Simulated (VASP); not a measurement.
# TmIn (Pm-3m) in VASP: single point with PBEsol

Aim: the single point of TmIn with PBEsol.

All numbers are computed with VASP 6.6.1; they aren't measurements. Logs are shortened: lines on timing, memory, paths and dates and some standing lists are left out, and cuts for length are marked.

## Step 1: The cell of the first run

The structure is cubic, space group Pm-3m (No. 221). The conventional cell has a = 3.739 Å, b = 3.739 Å, c = 3.739 Å, α = 90.00°, β = 90.00°, γ = 90.00°. Within 4.3 Å of Tm (site symmetry m-3m) lie 8 In at 3.24 Å and 6 Tm at 3.74 Å. Within 4.3 Å of In (site symmetry m-3m) lie 8 Tm at 3.24 Å and 6 In at 3.74 Å.

## Step 2: Single point, PBEsol, collinear spin, ferromagnetic start

The input, INCAR:

```
SYSTEM = TmIn
  ALGO = Normal
  EDIFF = 1E-6
  ENCUT = 520
  GGA = PS
  ISIF = 2
  ISMEAR = 0
  ISPIN = 2
  LASPH = .TRUE.
  LCHARG = .FALSE.
  LMAXMIX = 6
  LORBIT = 11
  LREAL = .FALSE.
  LWAVE = .FALSE.
  MAGMOM = 2 0
  NBANDS = 29
  NELM = 150
  PREC = Accurate
  SIGMA = 0.05
```

The input, KPOINTS:

```
k-points
0
G
  8 8 8
  0 0 0
```

The input, POSCAR:

```
TmIn
1.0
    3.7390000000      0.0000000000      0.0000000000
    0.0000000000      3.7390000000      0.0000000000
    0.0000000000      0.0000000000      3.7390000000
Tm In
1 1
Direct
    0.5000000000      0.5000000000      0.5000000000
    0.0000000000      0.0000000000      0.0000000000
```

Potentials or basis: VASP PAW PBE potentials, release 64 (Tm, In_d).

Command:

```console
> cat potpaw_PBE.64/Tm/POTCAR potpaw_PBE.64/In_d/POTCAR > POTCAR
> mpirun -np 1 vasp_std > vasp.out
```

OUTCAR:

```text
SYSTEM = TmIn
   EDIFF = 1E-6
   ENCUT = 520
   GGA = PS
   ISIF = 2
   ISMEAR = 0
   ISPIN = 2
   LASPH = .TRUE.
   LORBIT = 11
   LREAL = .FALSE.
   NELM = 150
   PREC = Accurate

 ion  position               nearest neighbor table
   1  0.500  0.500  0.500-   2 3.24   2 3.24   2 3.24   2 3.24   2 3.24   2 3.24   2 3.24   2 3.24

   2  0.000  0.000  0.000-   1 3.24   1 3.24   1 3.24   1 3.24   1 3.24   1 3.24   1 3.24   1 3.24

  LATTYP: Found a simple cubic cell.
 ALAT       =     3.7390000000

  Lattice vectors:

 A1 = (   3.7390000000,   0.0000000000,   0.0000000000)
 A2 = (   0.0000000000,   3.7390000000,   0.0000000000)
 A3 = (   0.0000000000,   0.0000000000,   3.7390000000)

Analysis of symmetry for initial positions (statically):
=====================================================================
 Subroutine PRICEL returns:
 Original cell was already a primitive cell.

 Routine SETGRP: Setting up the symmetry group for a
 simple cubic supercell.

 Subroutine GETGRP returns: Found 48 space group operations
 (whereof 48 operations were pure point group operations)
 out of a pool of 48 trial point group operations.

The static configuration has the point symmetry O_h .

Analysis of symmetry for dynamics (positions and initial velocities):
=====================================================================
 Subroutine PRICEL returns:
 Original cell was already a primitive cell.

 Routine SETGRP: Setting up the symmetry group for a
 simple cubic supercell.

 Subroutine GETGRP returns: Found 48 space group operations
 (whereof 48 operations were pure point group operations)
 out of a pool of 48 trial point group operations.

The dynamic configuration has the point symmetry O_h .

Analysis of structural, dynamic, and magnetic symmetry:
=====================================================================
 Subroutine PRICEL returns:
 Original cell was already a primitive cell.

 Routine SETGRP: Setting up the symmetry group for a
 simple cubic supercell.

 Subroutine GETGRP returns: Found 48 space group operations
 (whereof 48 operations were pure point group operations)
 out of a pool of 48 trial point group operations.

The overall configuration has the point symmetry O_h .

 Subroutine INISYM returns: Found 48 space group operations
 (whereof 48 operations are pure point group operations),
 and found     1 'primitive' translations

----------------------------------------------------------------------------------------

                                     Primitive cell

  volume of cell :      52.2717

  direct lattice vectors                    reciprocal lattice vectors
     3.739000000  0.000000000  0.000000000     0.267451190  0.000000000  0.000000000
     0.000000000  3.739000000  0.000000000     0.000000000  0.267451190  0.000000000
     0.000000000  0.000000000  3.739000000     0.000000000  0.000000000  0.267451190

  length of vectors
     3.739000000  3.739000000  3.739000000     0.267451190  0.267451190  0.267451190

  position of ions in fractional coordinates (direct lattice)
     0.500000000  0.500000000  0.500000000
     0.000000000  0.000000000  0.000000000

  ion indices of the primitive-cell ions
   primitive index   ion index
                 1           1
                 2           2

----------------------------------------------------------------------------------------

 KPOINTS: k-points

Automatic generation of k-mesh.
 Grid dimensions read from file:
 generate k-points for:    8    8    8

 Generating k-lattice:

  Cartesian coordinates                     Fractional coordinates (reciprocal lattice)
     0.033431399  0.000000000  0.000000000     0.125000000  0.000000000  0.000000000
     0.000000000  0.033431399  0.000000000     0.000000000  0.125000000  0.000000000
     0.000000000  0.000000000  0.033431399     0.000000000  0.000000000  0.125000000

  Length of vectors
     0.033431399  0.033431399  0.033431399

  Shift w.r.t. Gamma in fractional coordinates (k-lattice)
     0.000000000  0.000000000  0.000000000

 Subroutine IBZKPT returns following result:
 ===========================================

 Found     35 irreducible k-points:

 Following reciprocal coordinates:
            Coordinates               Weight
  0.000000  0.000000  0.000000      1.000000
  0.125000  0.000000  0.000000      6.000000
  0.250000  0.000000  0.000000      6.000000
  0.375000  0.000000  0.000000      6.000000
  0.500000  0.000000  0.000000      3.000000
  0.125000  0.125000  0.000000     12.000000
[... 16 lines left out ...]
  0.375000  0.375000  0.125000     24.000000
  0.500000  0.375000  0.125000     24.000000
 [... further k-points ...]
   k-points           NKPTS =     35   k-points in BZ     NKDIM =     35   number of bands    NBANDS=     29
   number of dos      NEDOS =    301   number of ions     NIONS =      2
   total plane-waves  NPLWV =  21952
   dimension x,y,z NGX =    28 NGY =   28 NGZ =   28
   dimension x,y,z NGXF=    56 NGYF=   56 NGZF=   56
   ions per type =               1   1
   NGX,Y,Z   is equivalent  to a cutoff of  12.45, 12.45, 12.45 a.u.
   NGXF,Y,Z  is equivalent  to a cutoff of  24.90, 24.90, 24.90 a.u.
 SYSTEM =  TmIn
   PREC   = accura    normal or accurate (medium, high low for compatibility)
   ISTART =      0    job   : 0-new  1-cont  2-samecut
   ICHARG =      2    charge: 1-file 2-atom 10-const
   ISPIN  =      2    spin polarized calculation?
   LNONCOLLINEAR =      F non collinear calculations
   LSORBIT =      F    spin-orbit coupling
   LASPH  =      T    aspherical Exc in radial PAW
   ENCUT  =  520.0 eV  38.22 Ry    6.18 a.u.   6.95  6.95  6.95*2*pi/ulx,y,z
   NELM   =    150;   NELMIN=  2; NELMDL= -5     # of ELM steps
   EDIFF  = 0.1E-05   stopping-criterion for ELM
   LREAL  =      F    real-space projection
   EDIFFG = 0.1E-04   stopping-criterion for IOM
   NSW    =      0    number of steps for IOM
   IBRION =     -1    ionic relax: 0-MD 1-quasi-New 2-CG
   NFREE  =      0    steps in history (QN), initial steepest desc. (CG)
   ISIF   =      2    stress and relaxation
   ISYM   =      2    0-nonsym 1-usesym 2-fastsym
   POTIM  = 0.5000    time-step for ionic-motion
   TEBEG  =    0.0;   TEEND  =   0.0 temperature during run
   PSTRESS=    0.0 pullay stress
   NELECT =      36.0000    total number of electrons
   NUPDOWN=      -1.0000    fix difference up-down
   EMIN   =  10.00;   EMAX   =-10.00  energy-range for DOS
   EFERMI =   0.00;   METHOD = LEGACY
   ISMEAR =     0;   SIGMA  =   0.05  broadening in eV -4-tet -1-fermi 0-gaus
   EFERMI_NEDOS =   21; number of points for ismear=-14 and -15
   IALGO  =     38    algorithm
   IMIX   =      4    mixing-type and parameters
     AMIX     =   0.40;   BMIX     =  1.00
     AMIX_MAG =   1.60;   BMIX_MAG =  1.00
  volume/ion in A,a.u.               =      26.14       176.37
  Fermi-wavevector in a.u.,A,eV,Ry     =   1.445729  2.732031 28.437973  2.090132
  Thomas-Fermi vector in A             =   2.563878
   LORBIT       =     11    0 simple, 1 ext, 2 COOP (PROOUT), +10 PAW based schemes
   GGA     = PS    functional components
   LHFCALC =     F    Hartree Fock is set to
   AEXX    =    0.0000 exact exchange contribution
   IVDW    =     0    specifies the selected vdW correction
   LEPSILON=     F    determine dielectric tensor
   LRPA    =     F    only Hartree local field effects (RPA)
 spin polarized calculation
 Gauss-broadening in eV      SIGMA  =   0.05
  energy-cutoff  :      520.00
  volume of cell :       52.27
 maximum number of plane-waves:      1426
 NGX is ok and might be reduce to    28
   NGX = 13   NGY = 13   NGZ = 13

 number of electron      36.0000023 magnetization       1.2811284

 Free energy of the ion-electron system (eV)
  ---------------------------------------------------
  ext. energy  EPLUGINS =         0.00000000
  ---------------------------------------------------
  free energy    TOTEN  =        -8.41565228 eV

  energy without entropy =       -8.38975327  energy(sigma->0) =       -8.40270278

 E-fermi :   5.0978     XC(G=0): -10.7607

 val. band max:        5.0974783027   @ k =   0.5000   0.5000   0.5000
 cond. band min:       5.0989928290   @ k =   0.5000   0.5000   0.3750
 fundamental gap:      0.0015145263
 Fermi energy:         5.0978456753

 spin component 1

 k-point     1 :       0.0000    0.0000    0.0000
  band No.  band energies     occupation
      1     -45.3416      1.00000
      2     -18.5229      1.00000
      3     -18.5229      1.00000
      4     -18.5229      1.00000
      5      -9.2067      1.00000
      6      -9.2067      1.00000
[... 21 lines left out ...]
     28      16.3380      0.00000
     29      17.8303      0.00000
[... 705 lines left out ...]
 k-point    24 :       0.5000    0.3750    0.1250
  band No.  band energies     occupation
      1     -45.3298      1.00000
      2     -18.6946      1.00000
      3     -18.6635      1.00000
      4     -18.5182      1.00000
      5      -9.2008      1.00000
      6      -9.1519      1.00000
[... 21 lines left out ...]
     28      15.5083      0.00000
     29      17.7154      0.00000

 [... further k-points ...]

 spin component 2

 k-point     1 :       0.0000    0.0000    0.0000
  band No.  band energies     occupation
      1     -44.8016      1.00000
      2     -18.1452      1.00000
      3     -18.1452      1.00000
      4     -18.1452      1.00000
      5      -9.2058      1.00000
      6      -9.2058      1.00000
[... 21 lines left out ...]
     28      16.3898      0.00000
     29      17.8946      0.00000
[... 705 lines left out ...]
 k-point    24 :       0.5000    0.3750    0.1250
  band No.  band energies     occupation
      1     -44.7891      1.00000
      2     -18.3254      1.00000
      3     -18.2928      1.00000
      4     -18.1404      1.00000
      5      -9.1990      1.00000
      6      -9.1501      1.00000
[... 21 lines left out ...]
     28      15.6006      0.00000
     29      17.8941      0.00000

 [... further k-points ...]
[... 5 lines left out ...]
  --------------------------------------------------------------------------------------
  -------------------------------------------------------------------------------------
  Total       -0.3722440     -0.3722440     -0.3722440      0.0000000      0.0000000     -0.0000000
  in kB      -11.4096390    -11.4096390    -11.4096390      0.0000000      0.0000000     -0.0000000
  external PRESSURE =     -11.4096390 kB  Pullay stress =       0.0000000 kB

 VOLUME and BASIS-vectors are now :
 -----------------------------------------------------------------------------
  energy-cutoff  :      520.00
  volume of cell :       52.27
      direct lattice vectors                 reciprocal lattice vectors
     3.739000000  0.000000000  0.000000000     0.267451190  0.000000000  0.000000000
     0.000000000  3.739000000  0.000000000     0.000000000  0.267451190  0.000000000
     0.000000000  0.000000000  3.739000000     0.000000000  0.000000000  0.267451190

 POSITION                                       TOTAL-FORCE (eV/Angst)
 -----------------------------------------------------------------------------------
      1.86950      1.86950      1.86950         0.000000      0.000000      0.000000
      0.00000      0.00000      0.00000         0.000000      0.000000      0.000000
 -----------------------------------------------------------------------------------
    total drift:                                0.000000      0.000000      0.000000

  FREE ENERGIE OF THE ION-ELECTRON SYSTEM (eV)
  ---------------------------------------------------
  free  energy   TOTEN  =        -8.4156522792 eV

  energy  without entropy=       -8.3897532711  energy(sigma->0) =       -8.40270278

 total charge

# of ion       s       p       d       f       tot
--------------------------------------------------
    1        2.144   5.975   0.385  12.528  21.032
    2        0.933   0.734   9.824   0.000  11.491
--------------------------------------------------
tot          3.076   6.709  10.209  12.528  32.523

 magnetization (x)

# of ion       s       p       d       f       tot
--------------------------------------------------
    1        0.001  -0.011   0.011   1.249   1.250
    2       -0.002   0.010  -0.002   0.000   0.006
--------------------------------------------------
tot         -0.001  -0.001   0.010   1.249   1.257
```

Wall time 81 s (1 thread of Intel Xeon Platinum 8488C (Sapphire Rapids), shared host); peak memory 0.24 GiB.

Results:

```yaml
Free_energy: -8.4157 eV
Pressure: -1.1 GPa
Net_moment: 1.28 μB per cell
Site_moments: Tm +1.25; In +0.01 μB
Valence_electrons_inside_the_program's_atomic_spheres: Tm 21.03; In 11.49
```

Levels at points of the mesh, in eV from the Fermi level:
Spin up:
| k point | band 16 | band 17 | band 18 | band 19 | band 20 | band 21 | band 22 | band 23 |
| --- | --- | --- | --- | --- | --- | --- | --- | --- |
| (0.00, 0.00, 0.00) | -1.04 | -1.04 | 0.53 | 0.53 | 3.34 | 3.34 | 3.34 | 5.01 |
| (0.50, 0.00, 0.00) | -1.03 | -0.97 | -0.97 | 1.09 | 1.40 | 1.40 | 5.09 | 6.14 |
| (0.50, 0.50, 0.00) | -1.05 | -1.01 | -1.01 | -0.95 | -0.09 | 3.35 | 3.35 | 5.84 |
| (0.50, 0.50, 0.50) | -1.36 | -1.02 | -1.02 | -1.02 | -0.75 | 4.12 | 4.12 | 4.12 |
Spin down:
| k point | band 16 | band 17 | band 18 | band 19 | band 20 | band 21 |
| --- | --- | --- | --- | --- | --- | --- |
| (0.00, 0.00, 0.00) | -0.06 | -0.06 | 0.57 | 0.57 | 3.41 | 3.41 |
| (0.50, 0.00, 0.00) | -0.11 | -0.02 | -0.02 | 1.14 | 1.46 | 1.46 |
| (0.50, 0.50, 0.00) | -0.23 | -0.04 | 0.01 | 0.06 | 0.06 | 3.46 |
| (0.50, 0.50, 0.50) | -0.31 | -0.17 | 0.00 | 0.00 | 0.00 | 4.19 |

Caveat: the magnetic or orbital state may not be the lowest; the PAW data sets were made with another functional, which shifts forces and pressure a little; spin-orbit coupling is left out, which moves the levels of the heavy elements; semilocal functionals describe open f shells poorly, which spoils levels, moments and volumes.
